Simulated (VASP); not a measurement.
# ScZn3 (Fm-3m) in VASP: further runs

Runs on ScZn3. Level: PBEsol. Tasks: single point.

Program: VASP 6.6.1. These are calculated values, not measurements. Logs are shortened: lines on timing, memory, paths and dates and some standing lists are left out, and cuts for length are marked.

## Step 1: The cell of the first run

The structure is cubic, space group Fm-3m (No. 225). The conventional cell has a = 6.365 Å, b = 6.365 Å, c = 6.365 Å, α = 90.00°, β = 90.00°, γ = 90.00°. Sc (site symmetry m-3m) has 14 Zn at 2.76 to 3.18 Å within 3.6 Å. Zn (site symmetry -43m) has 4 Sc at 2.76 Å and 10 Zn at 2.76 to 3.18 Å within 3.6 Å. Within 3.6 Å of Zn (site symmetry m-3m) lie 8 Zn at 2.76 Å and 6 Sc at 3.18 Å.

## Step 2: Single point, PBEsol

The input, INCAR:

```
  PREC = Accurate
  ENCUT = 500
  EDIFF = 1E-6
  ISMEAR = -1
  SIGMA = 0.1
  LREAL = False
  LASPH = True
  NELM = 120
  ALGO = Normal
  ISIF = 2
  LWAVE = False
  LCHARG = False
  GGA = PS
  NBANDS = 32
  GGA_COMPAT = False
```

The input, KPOINTS:

```
Automatic mesh
0
Gamma
  6 6 6
```

The input, POSCAR:

```
ScZn3
1.0
    0.0000000000      3.1824750343      3.1824750343
    3.1824750343      0.0000000000      3.1824750343
    3.1824750343      3.1824750343      0.0000000000
Sc Zn
1 3
Direct
    0.0000000000      0.0000000000      0.0000000000
    0.2500000000      0.2500000000      0.2500000000
    0.7500000000      0.7500000000      0.7500000000
    0.5000000000      0.5000000000      0.5000000000
```

Potentials or basis: VASP PAW PBE potentials, release 64 (Sc_sv, Zn).

On the command line:

```sh
$ cat potpaw_PBE.64/Sc_sv/POTCAR potpaw_PBE.64/Zn/POTCAR > POTCAR
$ mpirun -np 1 vasp_std > vasp.out
```

OUTCAR:

```text
PREC = Accurate
   ENCUT = 500
   EDIFF = 1E-6
   ISMEAR = -1
   LREAL = False
   LASPH = True
   NELM = 120
   ISIF = 2
   GGA = PS

 ion  position               nearest neighbor table
   1  0.000  0.000  0.000-   2 2.76   3 2.76   3 2.76   3 2.76   3 2.76   2 2.76   2 2.76   2 2.76
                             4 3.18   4 3.18   4 3.18   4 3.18   4 3.18   4 3.18
   2  0.250  0.250  0.250-   1 2.76   4 2.76   1 2.76   1 2.76   1 2.76   4 2.76   4 2.76   4 2.76

   3  0.750  0.750  0.750-   1 2.76   4 2.76   4 2.76   4 2.76   4 2.76   1 2.76   1 2.76   1 2.76

   4  0.500  0.500  0.500-   2 2.76   3 2.76   2 2.76   2 2.76   2 2.76   3 2.76   3 2.76   3 2.76
                             1 3.18   1 3.18   1 3.18   1 3.18   1 3.18   1 3.18

  LATTYP: Found a face centered cubic cell.
 ALAT       =     6.3649500686

  Lattice vectors:

 A1 = (   0.0000000000,   3.1824750343,   3.1824750343)
 A2 = (   3.1824750343,   0.0000000000,   3.1824750343)
 A3 = (   3.1824750343,   3.1824750343,   0.0000000000)

Analysis of symmetry for initial positions (statically):
=====================================================================
 Subroutine PRICEL returns:
 Original cell was already a primitive cell.

 Routine SETGRP: Setting up the symmetry group for a
 face centered cubic supercell.

 Subroutine GETGRP returns: Found 48 space group operations
 (whereof 48 operations were pure point group operations)
 out of a pool of 48 trial point group operations.

The static configuration has the point symmetry O_h .

Analysis of symmetry for dynamics (positions and initial velocities):
=====================================================================
 Subroutine PRICEL returns:
 Original cell was already a primitive cell.

 Routine SETGRP: Setting up the symmetry group for a
 face centered cubic supercell.

 Subroutine GETGRP returns: Found 48 space group operations
 (whereof 48 operations were pure point group operations)
 out of a pool of 48 trial point group operations.

The dynamic configuration has the point symmetry O_h .

 Subroutine INISYM returns: Found 48 space group operations
 (whereof 48 operations are pure point group operations),
 and found     1 'primitive' translations

----------------------------------------------------------------------------------------

                                     Primitive cell

  volume of cell :      64.4652

  direct lattice vectors                    reciprocal lattice vectors
     0.000000000  3.182475034  3.182475034    -0.157110423  0.157110423  0.157110423
     3.182475034  0.000000000  3.182475034     0.157110423 -0.157110423  0.157110423
     3.182475034  3.182475034  0.000000000     0.157110423  0.157110423 -0.157110423

  length of vectors
     4.500699355  4.500699355  4.500699355     0.272123236  0.272123236  0.272123236

  position of ions in fractional coordinates (direct lattice)
     0.000000000  0.000000000  0.000000000
     0.250000000  0.250000000  0.250000000
     0.750000000  0.750000000  0.750000000
     0.500000000  0.500000000  0.500000000

  ion indices of the primitive-cell ions
   primitive index   ion index
                 1           1
                 2           2
                 3           3
                 4           4

----------------------------------------------------------------------------------------

 KPOINTS: Automatic mesh

Automatic generation of k-mesh.
 Grid dimensions read from file:
 generate k-points for:    6    6    6

 Generating k-lattice:

  Cartesian coordinates                     Fractional coordinates (reciprocal lattice)
    -0.026185071  0.026185071  0.026185071     0.166666667  0.000000000  0.000000000
     0.026185071 -0.026185071  0.026185071     0.000000000  0.166666667  0.000000000
     0.026185071  0.026185071 -0.026185071     0.000000000  0.000000000  0.166666667

  Length of vectors
     0.045353873  0.045353873  0.045353873

  Shift w.r.t. Gamma in fractional coordinates (k-lattice)
     0.000000000  0.000000000  0.000000000

 Subroutine IBZKPT returns following result:
 ===========================================

 Found     16 irreducible k-points:

 Following reciprocal coordinates:
            Coordinates               Weight
  0.000000  0.000000  0.000000      1.000000
  0.166667  0.000000  0.000000      8.000000
  0.333333  0.000000  0.000000      8.000000
  0.500000  0.000000  0.000000      4.000000
  0.166667  0.166667  0.000000      6.000000
  0.333333  0.166667  0.000000     24.000000
[... 8 lines left out ...]
 -0.333333  0.333333  0.166667     24.000000
 -0.333333  0.500000  0.166667     12.000000
   k-points           NKPTS =     16   k-points in BZ     NKDIM =     16   number of bands    NBANDS=     32
   number of dos      NEDOS =    301   number of ions     NIONS =      4
   total plane-waves  NPLWV =  46656
   dimension x,y,z NGX =    36 NGY =   36 NGZ =   36
   dimension x,y,z NGXF=    72 NGYF=   72 NGZF=   72
   ions per type =               1   3
   NGX,Y,Z   is equivalent  to a cutoff of  13.30, 13.30, 13.30 a.u.
   NGXF,Y,Z  is equivalent  to a cutoff of  26.60, 26.60, 26.60 a.u.
 SYSTEM =  unknown system
   PREC   = accura    normal or accurate (medium, high low for compatibility)
   ISTART =      0    job   : 0-new  1-cont  2-samecut
   ICHARG =      2    charge: 1-file 2-atom 10-const
   ISPIN  =      1    spin polarized calculation?
   LNONCOLLINEAR =      F non collinear calculations
   LSORBIT =      F    spin-orbit coupling
   LASPH  =      T    aspherical Exc in radial PAW
   ENCUT  =  500.0 eV  36.75 Ry    6.06 a.u.   8.21  8.21  8.21*2*pi/ulx,y,z
   NELM   =    120;   NELMIN=  2; NELMDL= -5     # of ELM steps
   EDIFF  = 0.1E-05   stopping-criterion for ELM
   LREAL  =      F    real-space projection
   EDIFFG = 0.1E-04   stopping-criterion for IOM
   NSW    =      0    number of steps for IOM
   IBRION =     -1    ionic relax: 0-MD 1-quasi-New 2-CG
   NFREE  =      0    steps in history (QN), initial steepest desc. (CG)
   ISIF   =      2    stress and relaxation
   ISYM   =      2    0-nonsym 1-usesym 2-fastsym
   POTIM  = 0.5000    time-step for ionic-motion
   TEBEG  =    0.0;   TEEND  =   0.0 temperature during run
   PSTRESS=    0.0 pullay stress
   NELECT =      47.0000    total number of electrons
   NUPDOWN=      -1.0000    fix difference up-down
   EMIN   =  10.00;   EMAX   =-10.00  energy-range for DOS
   EFERMI =   0.00;   METHOD = LEGACY
   ISMEAR =    -1;   SIGMA  =   0.10  broadening in eV -4-tet -1-fermi 0-gaus
   EFERMI_NEDOS =   21; number of points for ismear=-14 and -15
   IALGO  =     38    algorithm
   IMIX   =      4    mixing-type and parameters
     AMIX     =   0.40;   BMIX     =  1.00
     AMIX_MAG =   1.60;   BMIX_MAG =  1.00
  volume/ion in A,a.u.               =      16.12       108.76
  Fermi-wavevector in a.u.,A,eV,Ry     =   1.473440  2.784398 29.538593  2.171025
  Thomas-Fermi vector in A             =   2.588333
   LORBIT       =      0    0 simple, 1 ext, 2 COOP (PROOUT), +10 PAW based schemes
   GGA     = PS    functional components
   LHFCALC =     F    Hartree Fock is set to
   AEXX    =    0.0000 exact exchange contribution
   IVDW    =     0    specifies the selected vdW correction
   LEPSILON=     F    determine dielectric tensor
   LRPA    =     F    only Hartree local field effects (RPA)
 non-spin polarized calculation
  energy-cutoff  :      500.00
  volume of cell :       64.47
 maximum number of plane-waves:      1660
 NGX is ok and might be reduce to    36
   NGX = 17   NGY = 17   NGZ = 17

 number of electron      46.9999969 magnetization

 Free energy of the ion-electron system (eV)
  ---------------------------------------------------
  ext. energy  EPLUGINS =         0.00000000
  ---------------------------------------------------
  free energy    TOTEN  =       -12.57041599 eV

  energy without entropy =      -12.51733840  energy(sigma->0) =      -12.54387720

 E-fermi :   3.6380     XC(G=0): -11.5462

 val. band max:        3.6350625761   @ k =  -0.1667   0.1667   0.0000
 cond. band min:       3.7589453582   @ k =   0.5000   0.1667   0.0000
 fundamental gap:      0.1238827821
 Fermi energy:         3.6380317409

 k-point     1 :       0.0000    0.0000    0.0000
  band No.  band energies     occupation
      1     -45.7136      2.00000
      2     -24.4820      2.00000
      3     -24.4820      2.00000
      4     -24.4820      2.00000
      5      -5.6665      2.00000
      6      -4.2652      2.00000
[... 24 lines left out ...]
     31       9.8053      0.00000
     32       9.8053      0.00000

 k-point     2 :       0.1667    0.0000    0.0000
  band No.  band energies     occupation
      1     -45.7134      2.00000
      2     -24.4867      2.00000
      3     -24.4826      2.00000
      4     -24.4826      2.00000
      5      -5.3394      2.00000
      6      -4.2098      2.00000
[... 24 lines left out ...]
     31       8.7142      0.00000
     32       8.7142      0.00000

 k-point     3 :       0.3333    0.0000    0.0000
  band No.  band energies     occupation
      1     -45.7129      2.00000
      2     -24.4961      2.00000
      3     -24.4839      2.00000
      4     -24.4839      2.00000
      5      -4.5055      2.00000
      6      -4.0939      2.00000
[... 24 lines left out ...]
     31       8.5765      0.00000
     32       8.7828      0.00000

 k-point     4 :       0.5000    0.0000    0.0000
  band No.  band energies     occupation
      1     -45.7127      2.00000
      2     -24.5007      2.00000
      3     -24.4845      2.00000
      4     -24.4845      2.00000
      5      -4.1122      2.00000
      6      -4.0338      2.00000
[... 24 lines left out ...]
     31       8.8881      0.00000
     32       9.8878      0.00000

 k-point     5 :       0.1667    0.1667    0.0000
  band No.  band energies     occupation
      1     -45.7133      2.00000
      2     -24.4868      2.00000
      3     -24.4835      2.00000
      4     -24.4835      2.00000
      5      -5.2317      2.00000
      6      -4.2061      2.00000
[... 304 lines left out ...]
     31      13.5002      0.00000
     32      13.5002      0.00000

 k-point    14 :       0.5000    0.3333    0.1667
  band No.  band energies     occupation
      1     -45.7126      2.00000
      2     -24.4961      2.00000
      3     -24.4893      2.00000
      4     -24.4859      2.00000
      5      -4.2362      2.00000
      6      -4.1579      2.00000
[... 24 lines left out ...]
     31       9.5279      0.00000
     32      10.8461      0.00000

 k-point    15 :      -0.3333    0.3333    0.1667
  band No.  band energies     occupation
      1     -45.7125      2.00000
      2     -24.4964      2.00000
      3     -24.4918      2.00000
      4     -24.4869      2.00000
      5      -4.1682      2.00000
      6      -4.1535      2.00000
[... 24 lines left out ...]
     31      10.3611      0.00000
     32      11.0036      0.00000

 k-point    16 :      -0.3333    0.5000    0.1667
  band No.  band energies     occupation
      1     -45.7124      2.00000
      2     -24.4972      2.00000
      3     -24.4912      2.00000
      4     -24.4883      2.00000
      5      -4.2383      2.00000
      6      -4.2182      2.00000
[... 24 lines left out ...]
     31      10.3371      0.00000
     32      11.5400      0.00000

------------------------ aborting loop because EDIFF is reached ----------------------------------------

  FORCE on cell =-STRESS in cart. coord.  units (eV):
  Direction    XX          YY          ZZ          XY          YZ          ZX
  --------------------------------------------------------------------------------------
  -------------------------------------------------------------------------------------
  Total       -1.6492530     -1.6492530     -1.6492530     -0.0000000     -0.0000000      0.0000000
  in kB      -40.9895211    -40.9895211    -40.9895211     -0.0000000     -0.0000000      0.0000000
  external PRESSURE =     -40.9895211 kB  Pullay stress =       0.0000000 kB

 VOLUME and BASIS-vectors are now :
 -----------------------------------------------------------------------------
  energy-cutoff  :      500.00
  volume of cell :       64.47
      direct lattice vectors                 reciprocal lattice vectors
     0.000000000  3.182475034  3.182475034    -0.157110423  0.157110423  0.157110423
     3.182475034  0.000000000  3.182475034     0.157110423 -0.157110423  0.157110423
     3.182475034  3.182475034  0.000000000     0.157110423  0.157110423 -0.157110423

 POSITION                                       TOTAL-FORCE (eV/Angst)
 -----------------------------------------------------------------------------------
      0.00000      0.00000      0.00000        -0.000000      0.000000     -0.000000
      1.59124      1.59124      1.59124         0.000000      0.000000     -0.000000
      4.77371      4.77371      4.77371        -0.000000     -0.000000      0.000000
      3.18248      3.18248      3.18248        -0.000000      0.000000     -0.000000
 -----------------------------------------------------------------------------------
    total drift:                                0.000000      0.000000      0.000000

  FREE ENERGIE OF THE ION-ELECTRON SYSTEM (eV)
  ---------------------------------------------------
  free  energy   TOTEN  =       -12.5704159928 eV

  energy  without entropy=      -12.5173384027  energy(sigma->0) =      -12.54387720
```

Run time: 92 s. Hardware: 1 thread of AMD EPYC 7R13, shared host; peak memory 0.18 GiB.

Results:

* Free energy: -12.5704 eV
* Pressure: -4.1 GPa
* Band gap on the k mesh: zero (an odd number of electrons rules out a gap without spin polarisation)

Caveat: the cell stands under tension; the PAW data sets were made with another functional, which shifts forces and pressure a little.

## Step 3: Single point, PBEsol

This run uses another cell than the first one, of 16.51 Å³/atom.

The input, INCAR:

```
ALGO = Normal
EDIFF = 1E-6
ENCUT = 500
GGA = PS
GGA_COMPAT = False
ISIF = 2
ISMEAR = -1
LASPH = True
LCHARG = True
LELF = True
LREAL = False
LVHAR = True
LWAVE = False
NBANDS = 32
NELM = 120
PREC = Accurate
SIGMA = 0.1
```

The input, KPOINTS:

```
k-points
0
Gamma
  6 6 6
```

The input, POSCAR:

```
ScZn3
1.0
    0.0000000000      3.2081412639      3.2081412639
    3.2081412639      0.0000000000      3.2081412639
    3.2081412639      3.2081412639      0.0000000000
Sc Zn
1 3
Direct
    0.0000000000      0.0000000000      0.0000000000
    0.2500000000      0.2500000000      0.2500000000
    0.7500000000      0.7500000000      0.7500000000
    0.5000000000      0.5000000000      0.5000000000
```

Potentials or basis: VASP PAW PBE potentials, release 64 (Sc_sv, Zn).

On the command line:

```sh
$ cat potpaw_PBE.64/Sc_sv/POTCAR potpaw_PBE.64/Zn/POTCAR > POTCAR
$ mpirun -np 1 vasp_std > vasp.out
```

Run time: 91 s. Hardware: 1 thread of AMD EPYC 7R13, shared host; peak memory 0.18 GiB.

It converged, with:

```
Free energy            : -12.5246 eV
Pressure               : -5.7 GPa
Band gap on the k mesh : zero (an odd number of electrons rules out a gap without spin polarisation)
```

Levels at points of the mesh, in eV from the Fermi level:
| k point | band 21 | band 22 | band 23 | band 24 | band 25 | band 26 |
| --- | --- | --- | --- | --- | --- | --- |
| (0.00, 0.00, 0.00) | -0.75 | -0.75 | -0.75 | 1.32 | 1.50 | 1.50 |
| (0.50, 0.00, 0.00) | -5.93 | -1.07 | -1.07 | 1.04 | 1.08 | 1.56 |
| (0.50, 0.50, 0.00) | -5.13 | -2.76 | -1.64 | -1.64 | 1.18 | 1.56 |

Caveat: the cell stands under tension; the PAW data sets were made with another functional, which shifts forces and pressure a little.

## Step 4: Single point, PBEsol

This run uses another cell than the first one, of 16.90 Å³/atom.

Edit INCAR of step 3 so:

```diff
@@ -8,6 +8,4 @@
 LASPH = True
-LCHARG = True
-LELF = True
+LCHARG = False
 LREAL = False
-LVHAR = True
 LWAVE = False
```

KPOINTS is that of step 3.

The input, POSCAR:

```
ScZn3
1.0
    0.0000000000      3.2334032588      3.2334032588
    3.2334032588      0.0000000000      3.2334032588
    3.2334032588      3.2334032588      0.0000000000
Sc Zn
1 3
Direct
    0.0000000000      0.0000000000      0.0000000000
    0.2500000000      0.2500000000      0.2500000000
    0.7500000000      0.7500000000      0.7500000000
    0.5000000000      0.5000000000      0.5000000000
```

On the command line:

```sh
$ cat potpaw_PBE.64/Sc_sv/POTCAR potpaw_PBE.64/Zn/POTCAR > POTCAR
$ mpirun -np 1 vasp_std > vasp.out
```

Run time: 85 s. Hardware: 1 thread of AMD EPYC 7R13, shared host; peak memory 0.18 GiB.

Results (log left out):

```yaml
Free_energy: -12.4635 eV
Pressure: -7.0 GPa
Band_gap_on_the_k_mesh: zero (an odd number of electrons rules out a gap without spin polarisation)
```

Levels at points of the mesh, in eV from the Fermi level:
```tsv
k point	band 19	band 20	band 21	band 22	band 23	band 24	band 25	band 26	band 27	band 28
(0.00, 0.00, 0.00)	-6.96	-6.96	-0.72	-0.72	-0.72	1.21	1.47	1.47	2.85	2.85
(0.50, 0.00, 0.00)	-6.90	-6.01	-5.89	-1.03	-1.03	0.95	1.04	1.53	1.53	2.42
(0.50, 0.50, 0.00)	-6.89	-5.16	-5.09	-2.75	-1.60	-1.60	1.11	1.52	1.52	1.72
```

Caveat: the cell stands under tension; the PAW data sets were made with another functional, which shifts forces and pressure a little.

(Part 1 of 2 ends here.)

The gap in the log of VASP goes by the Fermi energy; the results here count the filled bands.